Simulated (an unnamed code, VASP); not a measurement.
# ZnGa2O4 in two plane-wave programs, part 2 of 2

Wanted: the spread between two codes on one cell, functional and k mesh.  The cell is taken from a series of runs on this material, whose earlier steps may have relaxed or scaled it; both programs get it as it stands.

VASP 6.6.1 and the unnamed code.

So far: The starting structure; the unnamed code: relaxation of cell and atoms, r2SCAN.

## 3. VASP: relaxation of cell and atoms, r2SCAN

Level of this step: r2SCAN; plane waves and PAW (Zn, Ga_d, O) (VASP).

The same cell, functional, mesh and smearing now go to VASP, with its own data sets and cutoff.

Lines of VASP's logs that name or quote its potential files are left out.

File INCAR:

```
SYSTEM = ZnGa2O4
PREC = Accurate
ENCUT = 660
EDIFF = 1E-07
NELM = 120
ISMEAR = 0
SIGMA = 0.02
LREAL = .FALSE.
ALGO = Normal
METAGGA = R2SCAN
LASPH = .TRUE.
NBANDS = 76
LORBIT = 11
LWAVE = .FALSE.
LCHARG = .FALSE.
ISIF = 3
IBRION = 2
NSW = 80
EDIFFG = -0.005
GGA_COMPAT = .FALSE.
NELMIN = 4
EFERMI = MIDGAP
LMIXTAU = .TRUE.
KPAR = 4
```

File POSCAR:

```
ZnGa2O4
1.0
    0.0000000000      4.1711890000      4.1711890000
    4.1711890000      0.0000000000      4.1711890000
    4.1711890000      4.1711890000      0.0000000000
Zn Ga O
2 4 8
Direct
    0.5000000000      0.5000000000      0.5000000000
    0.7499999401      0.7499999401      0.7499999401
    0.1249999700      0.1249999700      0.6250000899
    0.1249999700      0.6250000899      0.1249999700
    0.6250000899      0.1249999700      0.1249999700
    0.1249999700      0.1249999700      0.1249999700
    0.8865055024      0.3404834928      0.8865055024
    0.3634944377      0.3634944377      0.9095164472
    0.3634944377      0.3634944377      0.3634944377
    0.9095164472      0.3634944377      0.3634944377
    0.8865055024      0.8865055024      0.8865055024
    0.3404834928      0.8865055024      0.8865055024
    0.3634944377      0.9095164472      0.3634944377
    0.8865055024      0.8865055024      0.3404834928
```

File KPOINTS:

```
Automatic mesh
0
Gamma
4 4 4
0 0 0
```

PAW data sets: Zn, Ga_d and O (PBE family, release 64).

Command:

```console
$ mpirun -np 4 vasp_std
```

Numbers of over 12 decimals in the logs are rounded to 6 here.

What it wrote:

```text
[banner, memory and clock lines left out]
running    4 mpi-ranks, on    1 nodes
 distrk:  each k-point on    1 cores,    4 groups
 distr:  one band on    1 cores,    1 groups

 POSCAR found type information on POSCAR ZnGaO
 POSCAR found :  3 types and      14 ions
|                                                                             |
|               ----> ADVICE to this user running VASP <----                  |
|                                                                             |
|     You enforced a specific xc type in the INCAR file but a different       |
|     [... a line on the potential file left out ...]
|     I HOPE YOU KNOW WHAT YOU ARE DOING!                                     |
|                                                                             |

 LDA part: xc-table for (None), standard interpolation
 POSCAR, INCAR and KPOINTS ok, starting setup
 FFT: planning ... GRIDC
 FFT: planning ... GRID_SOFT
 FFT: planning ... GRID
 WAVECAR not read
 entering main loop
       N       E                     dE             d eps       ncg     rms          rms(c)
DAV:   1     0.206436850517E+04    0.20644E+04   -0.62772E+04  1368   0.344E+03
DAV:   2     0.386382415470E+03   -0.16780E+04   -0.15550E+04  1216   0.101E+03
DAV:   3    -0.118419528031E+03   -0.50480E+03   -0.48391E+03  1368   0.343E+02
DAV:   4    -0.173257708836E+03   -0.54838E+02   -0.53951E+02  1464   0.118E+02
DAV:   5    -0.175858537058E+03   -0.26008E+01   -0.25893E+01  1644   0.266E+01    0.204E+01
DAV:   6    -0.144851265719E+03    0.31007E+02   -0.21869E+01  1944   0.672E+01    0.104E+01
DAV:   7    -0.137463376020E+03    0.73879E+01   -0.12873E+01  1416   0.180E+01    0.665E+00
DAV:   8    -0.151428236669E+03   -0.13965E+02   -0.43812E+00  1512   0.295E+01    0.192E+00
DAV:   9    -0.136244629861E+03    0.15184E+02   -0.29343E+00  1652   0.276E+01    0.197E+00
DAV:  10    -0.139579239338E+03   -0.33346E+01   -0.20363E+00  1352   0.105E+01    0.485E-01
DAV:  11    -0.139598155036E+03   -0.18916E-01   -0.24977E-01  1588   0.296E+00    0.877E-01
DAV:  12    -0.139615128611E+03   -0.16974E-01   -0.16023E-02  1672   0.175E+00    0.437E-01
DAV:  13    -0.139615054534E+03    0.74078E-04   -0.43016E-02  1636   0.434E+00    0.845E-01
DAV:  14    -0.139594765769E+03    0.20289E-01   -0.24109E-02  1556   0.114E+00    0.102E+00
[...]
DAV:  32    -0.139642684058E+03    0.30936E-05   -0.46296E-05  1400   0.144E-01    0.371E-02
DAV:  33    -0.139642691679E+03   -0.76209E-05   -0.17581E-05  1512   0.550E-02    0.227E-02
DAV:  34    -0.139642687556E+03    0.41232E-05   -0.56041E-06  1444   0.288E-02    0.127E-02
DAV:  35    -0.139642691083E+03   -0.35269E-05   -0.45797E-06  1524   0.180E-02    0.648E-03
DAV:  36    -0.139642692860E+03   -0.17773E-05   -0.53317E-07  1088   0.166E-02    0.195E-03
DAV:  37    -0.139642694473E+03   -0.16122E-05   -0.91078E-07  1080   0.508E-03    0.474E-04
DAV:  38    -0.139642695014E+03   -0.54190E-06   -0.85126E-08   808   0.261E-03    0.489E-04
DAV:  39    -0.139642694938E+03    0.76472E-07   -0.25769E-08   648   0.118E-03
   1 F= -.13964269E+03 E0= -.13964269E+03  d E =-.139643E+03
 curvature:   0.00 expect dE= 0.000E+00 dE for cont linesearch  0.000E+00
 trial: gam= 0.00000 g(F)=  0.397E-04 g(S)=  0.511E-06 ort = 0.000E+00 (trialstep = 0.100E+01)
 search vector abs. value=  0.402E-04
 bond charge predicted
       N       E                     dE             d eps       ncg     rms          rms(c)
DAV:   1    -0.139642697159E+03   -0.21444E-05   -0.10911E-02  1248   0.429E-01    0.299E-02
DAV:   2    -0.139642696292E+03    0.86716E-06   -0.39242E-04  1584   0.925E-02    0.226E-02
DAV:   3    -0.139642690404E+03    0.58874E-05   -0.93682E-06  1564   0.295E-02    0.121E-02
DAV:   4    -0.139642683664E+03    0.67408E-05   -0.60246E-06  1360   0.182E-02    0.542E-03
DAV:   5    -0.139642684852E+03   -0.11881E-05   -0.16366E-06  1380   0.119E-02    0.128E-03
DAV:   6    -0.139642684935E+03   -0.83326E-07   -0.57334E-07  1308   0.461E-03
   2 F= -.13964268E+03 E0= -.13964268E+03  d E =0.100030E-04
 trial-energy change:    0.000010  1 .order   -0.000013   -0.000040    0.000014
 step:   0.7428(harm=  0.7428)  dis= 0.00021  next Energy=  -139.642710 (dE=-0.149E-04)
 reached required accuracy - stopping structural energy minimisation
```

Parts of OUTCAR (step 3):

```text
ion  position               nearest neighbor table
   1  0.500  0.500  0.500-   8 1.97  10 1.97  13 1.97   9 1.97
   2  0.750  0.750  0.750-   7 1.97  12 1.97  14 1.97  11 1.97
   3  0.125  0.125  0.625-  11 1.99   7 1.99  12 1.99   9 1.99  10 1.99  13 1.99
   4  0.125  0.625  0.125-  11 1.99  12 1.99  14 1.99   9 1.99  10 1.99   8 1.99
   5  0.625  0.125  0.125-  11 1.99   7 1.99  14 1.99   9 1.99  13 1.99   8 1.99
   6  0.125  0.125  0.125-   7 1.99  12 1.99  14 1.99   8 1.99  13 1.99  10 1.99
   7  0.887  0.340  0.887-   2 1.97   6 1.99   5 1.99   3 1.99
   8  0.363  0.363  0.910-   1 1.97   6 1.99   5 1.99   4 1.99
   9  0.363  0.363  0.363-   1 1.97   3 1.99   4 1.99   5 1.99
  10  0.910  0.363  0.363-   1 1.97   6 1.99   4 1.99   3 1.99
  11  0.887  0.887  0.887-   2 1.97   3 1.99   4 1.99   5 1.99
  12  0.340  0.887  0.887-   2 1.97   6 1.99   4 1.99   3 1.99
  13  0.363  0.910  0.363-   1 1.97   6 1.99   5 1.99   3 1.99
  14  0.887  0.887  0.340-   2 1.97   6 1.99   5 1.99   4 1.99

  LATTYP: Found a face centered cubic cell.
 ALAT       =     8.3423780000

 Subroutine GETGRP returns: Found 48 space group operations
 (whereof 24 operations were pure point group operations)

The static configuration has the point symmetry T_d .
 The point group associated with its full space group is O_h .

 Found      8 irreducible k-points:

   k-points           NKPTS =      8   k-points in BZ     NKDIM =      8   number of bands    NBANDS=     76

   dimension x,y,z NGX =    50 NGY =   50 NGZ =   50
   dimension x,y,z NGXF=   100 NGYF=  100 NGZF=  100

   ENCUT  =  660.0 eV  48.51 Ry    6.96 a.u.  12.36 12.36 12.36*2*pi/ulx,y,z

   NELECT =     124.0000    total number of electrons

 k-points in reciprocal lattice and weights: Automatic mesh
   0.00000000  0.00000000  0.00000000       0.016
   0.25000000  0.00000000  0.00000000       0.125
   0.50000000  0.00000000  0.00000000       0.062
   0.25000000  0.25000000  0.00000000       0.094
   0.50000000  0.25000000  0.00000000       0.375
  -0.25000000  0.25000000  0.00000000       0.188
   0.50000000  0.50000000  0.00000000       0.047
  -0.25000000  0.50000000  0.25000000       0.094

 average (electrostatic) potential at core
       1 -38.6967       2 -38.6967       3 -69.6616       4 -69.6616       5 -69.6616
       6 -69.6617       7 -74.2522       8 -74.2522       9 -74.2522      10 -74.2522
      11 -74.2522      12 -74.2522      13 -74.2522      14 -74.2522

 E-fermi :   4.3385

 k-point     1 :       0.0000    0.0000    0.0000
  band No.  band energies     occupation
    ...
     58       2.5066      2.00000
     59       2.5066      2.00000
     60       2.5575      2.00000
     61       2.5575      2.00000
     62       2.5575      2.00000
     63       5.9364      0.00000
     64       9.5096      0.00000
     65       9.5096      0.00000
     66       9.5096      0.00000
     67      10.0623      0.00000
    ...

 k-point     2 :       0.2500    0.0000    0.0000
  band No.  band energies     occupation
    ...
     58       2.2634      2.00000
     59       2.4863      2.00000
     60       2.4863      2.00000
     61       2.6409      2.00000
     62       2.6409      2.00000
     63       7.0782      0.00000
     64       9.8857      0.00000
     65      10.1242      0.00000
     66      10.1242      0.00000
     67      10.2962      0.00000
    ...

 k-point     3 :       0.5000    0.0000    0.0000
  band No.  band energies     occupation
    ...
     58       2.0807      2.00000
     59       2.4657      2.00000
     60       2.4657      2.00000
     61       2.6744      2.00000
     62       2.6744      2.00000
     63       8.7729      0.00000
     64       8.9766      0.00000
     65      10.6723      0.00000
     66      11.1277      0.00000
     67      11.1277      0.00000
    ...

  Total        0.0106811      0.0106811      0.0106811      0.0000000      0.0000000      0.0000000
  in kB        0.1178923      0.1178923      0.1178923      0.0000000      0.0000000      0.0000000
  external PRESSURE =       0.1178923 kB  Pullay stress =       0.0000000 kB

  energy-cutoff  :      660.00
  volume of cell :      145.16
      direct lattice vectors                 reciprocal lattice vectors
     0.000000000  4.171290096  4.171290096    -0.119866993  0.119866993  0.119866993
     4.171290096  0.000000000  4.171290096     0.119866993 -0.119866993  0.119866993
     4.171290096  4.171290096  0.000000000     0.119866993  0.119866993 -0.119866993

 POSITION                                       TOTAL-FORCE (eV/Angst)
 -----------------------------------------------------------------------------------
      4.17129      4.17129      4.17129        -0.000000     -0.000000     -0.000000
      6.25693      6.25693      6.25693        -0.000000     -0.000000     -0.000000
      3.12847      3.12847      1.04282        -0.000000     -0.000000     -0.000000
      3.12847      1.04282      3.12847        -0.000000     -0.000000     -0.000000
      1.04282      3.12847      3.12847        -0.000000     -0.000000     -0.000000
      1.04282      1.04282      1.04282        -0.000000     -0.000000     -0.000000
      5.11784      7.39603      5.11784         0.002167     -0.002167      0.002167
      5.31038      5.31038      3.03220        -0.002167     -0.002167      0.002167
      3.03220      3.03220      3.03220         0.002167      0.002167      0.002167
      3.03220      5.31038      5.31038         0.002167     -0.002167     -0.002167
      7.39603      7.39603      7.39603        -0.002167     -0.002167     -0.002167
      7.39603      5.11784      5.11784        -0.002167      0.002167      0.002167
      5.31038      3.03220      5.31038        -0.002167      0.002167     -0.002167
      5.11784      5.11784      7.39603         0.002167      0.002167     -0.002167
 -----------------------------------------------------------------------------------
    total drift:                               -0.000319     -0.000319     -0.000490

  FREE ENERGIE OF THE ION-ELECTRON SYSTEM (eV)
  ---------------------------------------------------
  free  energy   TOTEN  =      -139.6426849350 eV

  energy  without entropy=     -139.6426849350  energy(sigma->0) =     -139.64268493

 reached required accuracy - stopping structural energy minimisation

 total charge
# of ion       s       p       d       tot
------------------------------------------
    1        0.417   0.467   9.916  10.800
    2        0.417   0.467   9.916  10.800
    3        0.633   0.714  10.272  11.619
    4        0.633   0.714  10.272  11.619
    5        0.633   0.714  10.272  11.619
    6        0.633   0.714  10.272  11.619
    7        1.556   3.535   0.000   5.090
    8        1.556   3.535   0.000   5.090
    9        1.556   3.535   0.000   5.090
   10        1.556   3.535   0.000   5.090
   11        1.556   3.535   0.000   5.090
   12        1.556   3.535   0.000   5.090
   13        1.556   3.535   0.000   5.090
   14        1.556   3.535   0.000   5.090
--------------------------------------------------
tot         15.811  32.067  60.920 108.798

[... 3 further parts left out ...]
```

The gap is read on the k-mesh alone, so it is an upper bound where the band edges lie off the mesh. The PAW data sets were made with PBE, which is usual practice but a small mismatch for other functionals. The run keeps the 48 symmetry operations of its start, so it cannot find a distortion of lower symmetry.

## 4. Comparison

Known differences besides the PAW data sets themselves: VASP keeps PBE cores, the unnamed code makes them for the functional; the cutoff is 500 eV in the unnamed code and 660 eV in VASP; the unnamed code adds a Pulay correction to the stress that steers its cell, VASP none. Total energies have different zeros and are not compared.

Compared:

| quantity | unnamed code | VASP | difference |
| --- | --- | --- | --- |
| volume (Å³) | 144.40 | 145.16 | -0.52 % |
| edge a after relaxation, in the typed setting (Å) | 5.889 | 5.899 | -0.17 % |

## 5. Outcome

| Property | Result |
| --- | --- |
| difference in volume (relaxation of cell and atoms, r2SCAN) | -0.52 % |

What this shows: The difference in volume is -0.52 % (relaxation of cell and atoms, r2SCAN), within the 1.2 % picked in this series as the mark of a large difference, as far as the stopping tolerances let one tell. Differences of this kind measure data sets and numerical settings, not the functional's error against experiment.

[Lines on the potential files, build, host, timing and source positions are cut from VASP's logs without a mark.]

[Logs are printed without paths, hosts, clocks, repeated set-up lines and the standing remarks that a program may print on its own settings, such as how far it seeks lower states.]

[Hosts, paths, dates, database ids (printed as entryN), source tags and the programs' standing remarks are cut or masked in the printed files.]
